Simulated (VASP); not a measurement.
# RbLuSe2 (R-3m) in VASP: further runs

RbLuSe2 is run at these levels: PBEsol; tasks: electric field gradients.

Program: VASP 6.6.1. These are calculated values, not measurements. Logs are shortened: lines on timing, memory, paths and dates and some standing lists are left out, and cuts for length are marked.

## Step 1: The cell of the first run

The structure is trigonal, space group R-3m (No. 166). The conventional cell has a = 4.102 Å, b = 4.102 Å, c = 23.456 Å, α = 90.00°, β = 90.00°, γ = 120.00°. Rb (site symmetry -3m) has 6 Se at 3.36 Å and 6 Rb at 4.10 Å and 6 Lu at 4.57 Å within 4.6 Å. Within 3.7 Å of Lu (site symmetry -3m) lie 6 Se at 2.82 Å. Within 3.7 Å of Se (site symmetry 3m) lie 3 Lu at 2.82 Å and 3 Rb at 3.36 Å.

## Step 2: Electric field gradients, PBEsol (28.48 Å³/atom)

INCAR reads:

```
PREC     = Accurate       # precision mode
ENCUT    = 520            # plane-wave cutoff, eV
EDIFF    = 1E-8           # SCF threshold, eV
ISMEAR   = -1             # smearing method
SIGMA    = 0.03           # smearing width, eV
LREAL    = F              # projectors in reciprocal space
LASPH    = T              # aspherical terms in the spheres
NELM     = 80             # most SCF steps
ALGO     = Normal         # electronic algorithm
ISIF     = 2              # what is computed and relaxed
LWAVE    = F              # write WAVECAR
LCHARG   = F              # write CHGCAR
GGA      = PS             # functional
LEFG     = T            
NBANDS   = 31             # bands
```

KPOINTS reads:

```
Automatic mesh
0
Gamma
  7 7 7
```

POSCAR reads:

```
RbLuSe2
1.0
    2.0508435458      1.1840550732      7.8185006901
   -2.0508435458      1.1840550732      7.8185006901
    0.0000000000     -2.3681101464      7.8185006901
Rb Lu Se
1 1 2
Direct
    0.0000000000      0.0000000000      0.0000000000
    0.5000000000      0.5000000000      0.5000000000
    0.2317900000      0.2317900000      0.2317900000
    0.7682100000      0.7682100000      0.7682100000
```

Potentials or basis: VASP PAW PBE potentials, release 64 (Rb_sv, Lu, Se).

On the command line:

```
cat potpaw_PBE.64/Rb_sv/POTCAR potpaw_PBE.64/Lu/POTCAR potpaw_PBE.64/Se/POTCAR > POTCAR
mpirun -np 1 vasp_std > vasp.out
```

OUTCAR:

```text
PREC = Accurate
   ENCUT = 520
   EDIFF = 1E-8
   ISMEAR = -1
   LREAL = F
   LASPH = T
   NELM = 80
   ISIF = 2
   GGA = PS

 ion  position               nearest neighbor table
   1  0.000  0.000  0.000-   4 3.36   3 3.36   4 3.36   4 3.36   3 3.36   3 3.36   2 4.57   2 4.57
                             2 4.57   2 4.57   2 4.57   2 4.57
   2  0.500  0.500  0.500-   3 2.82   4 2.82   3 2.82   3 2.82   4 2.82   4 2.82   1 4.57   1 4.57
                             1 4.57   1 4.57   1 4.57   1 4.57
   3  0.232  0.232  0.232-   2 2.82   2 2.82   2 2.82   1 3.36   1 3.36   1 3.36
   4  0.768  0.768  0.768-   2 2.82   2 2.82   2 2.82   1 3.36   1 3.36   1 3.36

  LATTYP: Found a trigonal (rhomboedric) cell.
 ALAT       =     8.1692654937
 COS(alpha) =     0.8739540095

  Lattice vectors:

 A1 = (   2.0508435458,   1.1840550732,   7.8185006901)
 A2 = (  -2.0508435458,   1.1840550732,   7.8185006901)
 A3 = (   0.0000000000,  -2.3681101464,   7.8185006901)

Analysis of symmetry for initial positions (statically):
=====================================================================
 Subroutine PRICEL returns:
 Original cell was already a primitive cell.

 Routine SETGRP: Setting up the symmetry group for a
 trigonal (rhombohedral) supercell.

 Subroutine GETGRP returns: Found 12 space group operations
 (whereof 12 operations were pure point group operations)
 out of a pool of 12 trial point group operations.

The static configuration has the point symmetry D_3d.

Analysis of symmetry for dynamics (positions and initial velocities):
=====================================================================
 Subroutine PRICEL returns:
 Original cell was already a primitive cell.

 Routine SETGRP: Setting up the symmetry group for a
 trigonal (rhombohedral) supercell.

 Subroutine GETGRP returns: Found 12 space group operations
 (whereof 12 operations were pure point group operations)
 out of a pool of 12 trial point group operations.

The dynamic configuration has the point symmetry D_3d.

 Subroutine INISYM returns: Found 12 space group operations
 (whereof 12 operations are pure point group operations),
 and found     1 'primitive' translations

----------------------------------------------------------------------------------------

                                     Primitive cell

  volume of cell :     113.9145

  direct lattice vectors                    reciprocal lattice vectors
     2.050843546  1.184055073  7.818500690     0.243802118  0.140759218  0.042633920
    -2.050843546  1.184055073  7.818500690    -0.243802118  0.140759218  0.042633920
     0.000000000 -2.368110146  7.818500690     0.000000000 -0.281518437  0.042633920

  length of vectors
     8.169265494  8.169265494  8.169265494     0.284728435  0.284728435  0.284728435

  position of ions in fractional coordinates (direct lattice)
     0.000000000  0.000000000  0.000000000
     0.500000000  0.500000000  0.500000000
     0.231790000  0.231790000  0.231790000
     0.768210000  0.768210000  0.768210000

  ion indices of the primitive-cell ions
   primitive index   ion index
                 1           1
                 2           2
                 3           3
                 4           4

----------------------------------------------------------------------------------------

 KPOINTS: Automatic mesh

Automatic generation of k-mesh.
 Grid dimensions read from file:
 generate k-points for:    7    7    7

 Generating k-lattice:

  Cartesian coordinates                     Fractional coordinates (reciprocal lattice)
     0.034828874  0.020108460  0.006090560     0.142857143  0.000000000  0.000000000
    -0.034828874  0.020108460  0.006090560     0.000000000  0.142857143  0.000000000
     0.000000000 -0.040216920  0.006090560     0.000000000  0.000000000  0.142857143

  Length of vectors
     0.040675491  0.040675491  0.040675491

  Shift w.r.t. Gamma in fractional coordinates (k-lattice)
     0.000000000  0.000000000  0.000000000

 Subroutine IBZKPT returns following result:
 ===========================================

 Found     44 irreducible k-points:

 Following reciprocal coordinates:
            Coordinates               Weight
  0.000000  0.000000  0.000000      1.000000
  0.142857  0.000000  0.000000      6.000000
  0.285714  0.000000  0.000000      6.000000
  0.428571  0.000000  0.000000      6.000000
  0.142857  0.142857  0.000000      6.000000
  0.285714  0.142857  0.000000     12.000000
[... 16 lines left out ...]
  0.285714  0.285714  0.142857      6.000000
  0.428571  0.285714  0.142857     12.000000
 [... further k-points ...]
   k-points           NKPTS =     44   k-points in BZ     NKDIM =     44   number of bands    NBANDS=     31
   number of dos      NEDOS =    301   number of ions     NIONS =      4
   total plane-waves  NPLWV = 262144
   dimension x,y,z NGX =    64 NGY =   64 NGZ =   64
   dimension x,y,z NGXF=   128 NGYF=  128 NGZF=  128
   ions per type =               1   1   2
   NGX,Y,Z   is equivalent  to a cutoff of  13.02, 13.02, 13.02 a.u.
   NGXF,Y,Z  is equivalent  to a cutoff of  26.05, 26.05, 26.05 a.u.
 SYSTEM =  unknown system
   PREC   = accura    normal or accurate (medium, high low for compatibility)
   ISTART =      0    job   : 0-new  1-cont  2-samecut
   ICHARG =      2    charge: 1-file 2-atom 10-const
   ISPIN  =      1    spin polarized calculation?
   LNONCOLLINEAR =      F non collinear calculations
   LSORBIT =      F    spin-orbit coupling
   LASPH  =      T    aspherical Exc in radial PAW
   ENCUT  =  520.0 eV  38.22 Ry    6.18 a.u.  15.19 15.19 15.19*2*pi/ulx,y,z
   NELM   =     80;   NELMIN=  2; NELMDL= -5     # of ELM steps
   EDIFF  = 0.1E-07   stopping-criterion for ELM
   LREAL  =      F    real-space projection
   EDIFFG = 0.1E-06   stopping-criterion for IOM
   NSW    =      0    number of steps for IOM
   IBRION =     -1    ionic relax: 0-MD 1-quasi-New 2-CG
   NFREE  =      0    steps in history (QN), initial steepest desc. (CG)
   ISIF   =      2    stress and relaxation
   ISYM   =      2    0-nonsym 1-usesym 2-fastsym
   POTIM  = 0.5000    time-step for ionic-motion
   TEBEG  =    0.0;   TEEND  =   0.0 temperature during run
   PSTRESS=    0.0 pullay stress
   NELECT =      46.0000    total number of electrons
   NUPDOWN=      -1.0000    fix difference up-down
   EMIN   =  10.00;   EMAX   =-10.00  energy-range for DOS
   EFERMI =   0.00;   METHOD = LEGACY
   ISMEAR =    -1;   SIGMA  =   0.03  broadening in eV -4-tet -1-fermi 0-gaus
   EFERMI_NEDOS =   21; number of points for ismear=-14 and -15
   IALGO  =     38    algorithm
   IMIX   =      4    mixing-type and parameters
     AMIX     =   0.40;   BMIX     =  1.00
     AMIX_MAG =   1.60;   BMIX_MAG =  1.00
  volume/ion in A,a.u.               =      28.48       192.18
  Fermi-wavevector in a.u.,A,eV,Ry     =   1.210044  2.286651 19.921729  1.464206
  Thomas-Fermi vector in A             =   2.345603
   LORBIT       =      0    0 simple, 1 ext, 2 COOP (PROOUT), +10 PAW based schemes
   GGA     = PS    functional components
   LHFCALC =     F    Hartree Fock is set to
   AEXX    =    0.0000 exact exchange contribution
   IVDW    =     0    specifies the selected vdW correction
   LEPSILON=     F    determine dielectric tensor
   LRPA    =     F    only Hartree local field effects (RPA)
 non-spin polarized calculation
  energy-cutoff  :      520.00
  volume of cell :      113.91
 maximum number of plane-waves:      3089
 NGX is ok and might be reduce to    64
   NGX = 31   NGY = 31   NGZ = 31

 number of electron      46.0000003 magnetization

 Free energy of the ion-electron system (eV)
  ---------------------------------------------------
  ext. energy  EPLUGINS =         0.00000000
  ---------------------------------------------------
  free energy    TOTEN  =       -20.40712192 eV

  energy without entropy =      -20.40712192  energy(sigma->0) =      -20.40712192

 E-fermi :   2.4191     XC(G=0):  -9.3344

 val. band max:        1.6515336149   @ k =   0.0000   0.0000   0.0000
 cond. band min:       3.4546242931   @ k =  -0.4286  -0.4286   0.1429
 fundamental gap:      1.8030906782
 Fermi energy:         2.4190996624

 k-point     1 :       0.0000    0.0000    0.0000
  band No.  band energies     occupation
      1     -53.8710      2.00000
      2     -24.6093      2.00000
      3     -24.5799      2.00000
      4     -24.5036      2.00000
      5     -24.5036      2.00000
      6     -10.5714      2.00000
[... 23 lines left out ...]
     30       6.8039      0.00000
     31       7.5604      0.00000

 k-point     2 :       0.1429    0.0000    0.0000
  band No.  band energies     occupation
      1     -53.8707      2.00000
      2     -24.6012      2.00000
      3     -24.5761      2.00000
      4     -24.5203      2.00000
      5     -24.5073      2.00000
      6     -10.4693      2.00000
[... 23 lines left out ...]
     30       7.2982      0.00000
     31       8.1078      0.00000

 k-point     3 :       0.2857    0.0000    0.0000
  band No.  band energies     occupation
      1     -53.8699      2.00000
      2     -24.5836      2.00000
      3     -24.5684      2.00000
      4     -24.5559      2.00000
      5     -24.5154      2.00000
      6     -10.2302      2.00000
[... 703 lines left out ...]
     30       7.3553      0.00000
     31       7.9129      0.00000

 k-point    24 :       0.4286    0.2857    0.1429
  band No.  band energies     occupation
      1     -53.8701      2.00000
      2     -24.5909      2.00000
      3     -24.5668      2.00000
      4     -24.5450      2.00000
      5     -24.5155      2.00000
      6     -10.3632      2.00000
[... 23 lines left out ...]
     30       7.3015      0.00000
     31       7.9867      0.00000

 [... further k-points ...]

------------------------ aborting loop because EDIFF is reached ----------------------------------------

  FORCE on cell =-STRESS in cart. coord.  units (eV):
  Direction    XX          YY          ZZ          XY          YZ          ZX
  --------------------------------------------------------------------------------------
  -------------------------------------------------------------------------------------
  Total       -0.0446838     -0.0446838      0.1351893     -0.0000000     -0.0000000      0.0000000
  in kB       -0.6284651     -0.6284651      1.9014018     -0.0000000     -0.0000000      0.0000000
  external PRESSURE =       0.2148238 kB  Pullay stress =       0.0000000 kB

 VOLUME and BASIS-vectors are now :
 -----------------------------------------------------------------------------
  energy-cutoff  :      520.00
  volume of cell :      113.91
      direct lattice vectors                 reciprocal lattice vectors
     2.050843546  1.184055073  7.818500690     0.243802118  0.140759218  0.042633920
    -2.050843546  1.184055073  7.818500690    -0.243802118  0.140759218  0.042633920
     0.000000000 -2.368110146  7.818500690     0.000000000 -0.281518437  0.042633920

 POSITION                                       TOTAL-FORCE (eV/Angst)
 -----------------------------------------------------------------------------------
      0.00000      0.00000      0.00000        -0.000000     -0.000000     -0.000000
      0.00000      0.00000     11.72775         0.000000      0.000000      0.000000
      0.00000      0.00000      5.43675        -0.000000     -0.000000     -0.049105
      0.00000      0.00000     18.01875        -0.000000     -0.000000      0.049105
 -----------------------------------------------------------------------------------
    total drift:                               -0.000000      0.000000     -0.000000

  FREE ENERGIE OF THE ION-ELECTRON SYSTEM (eV)
  ---------------------------------------------------
  free  energy   TOTEN  =       -20.4071219237 eV

  energy  without entropy=      -20.4071219237  energy(sigma->0) =      -20.40712192

 Electric field gradients (V/A^2)
---------------------------------------------------------------------
 ion       V_xx      V_yy      V_zz      V_xy      V_xz      V_yz
---------------------------------------------------------------------
   1      22.600    22.600   -45.201    -0.000     0.000    -0.000
   2      -8.342    -8.342    16.684    -0.000    -0.000    -0.000
   3       3.668     3.668    -7.336    -0.000    -0.000    -0.000
   4       3.668     3.668    -7.336     0.000     0.000    -0.000
---------------------------------------------------------------------

 Electric field gradients after diagonalization (V/A^2)
 (convention: |V_zz| > |V_xx| > |V_yy|)
----------------------------------------------------------------------
 ion       V_xx      V_yy      V_zz     asymmetry (V_yy - V_xx)/ V_zz
----------------------------------------------------------------------
   1      22.600    22.600   -45.201       0.000
   2      -8.342    -8.342    16.684       0.000
   3       3.668     3.668    -7.336       0.000
   4       3.668     3.668    -7.336       0.000
----------------------------------------------------------------------

           NMR quadrupolar parameters

 Cq : quadrupolar parameter    Cq=e*Q*V_zz/h
 eta: asymmetry parameters     (V_yy - V_xx)/ V_zz
 Q  : nuclear electric quadrupole moment in mb (millibarn)
----------------------------------------------------------------------
 ion       Cq(MHz)       eta       Q (mb)
----------------------------------------------------------------------
   1      -0.109       0.000       1.000
   2       0.040       0.000       1.000
   3      -0.018       0.000       1.000
   4      -0.018       0.000       1.000
----------------------------------------------------------------------
```

Wall time 13 min (1 thread of Intel Xeon Platinum 8259CL at 2.50GHz (Skylake/Cascade Lake), shared host); peak memory 0.66 GiB.

Results:

```
Free energy                             : -20.4071 eV
Pressure                                : 0.0 GPa
Largest force                           : 0.049 eV/Å
Band gap on the k mesh                  : 1.80 eV (least direct gap 2.58 eV)
Largest electric field gradient by atom : Rb -45.2; Lu +16.7; Se -7.3 V/Å²
```

Forces on the atoms (eV/Å):
```
Rb   0.000  0.000  0.000
Lu   0.000  0.000  0.000
Se   0.000  0.000 -0.049
Se   0.000  0.000  0.049
```

Levels at points of the mesh, in eV from the valence-band top:
```
           k point  band 19  band 20  band 21  band 22  band 23  band 24  band 25  band 26  band 27  band 28
(0.00, 0.00, 0.00)    -1.73    -1.73    -0.36     0.00     0.00     2.58     3.00     3.16     3.16     4.79
```

Electric field gradients, principal values (V/Å²):
```tsv
atom	least	middle	greatest (by size)
1 Rb	22.600	22.600	-45.201
2 Lu	-8.342	-8.342	16.684
3 Se	3.668	3.668	-7.336
4 Se	3.668	3.668	-7.336
```

Caveat: without QUAD_EFG the Cq values of the log hold for a quadrupole moment of 1 mb, not for the nuclei; the PAW data sets were made with another functional, which shifts forces and pressure a little; spin-orbit coupling is left out, which moves the levels of the heavy elements. A k mesh can miss the band edges.

(Continued in part 2 of 2.)
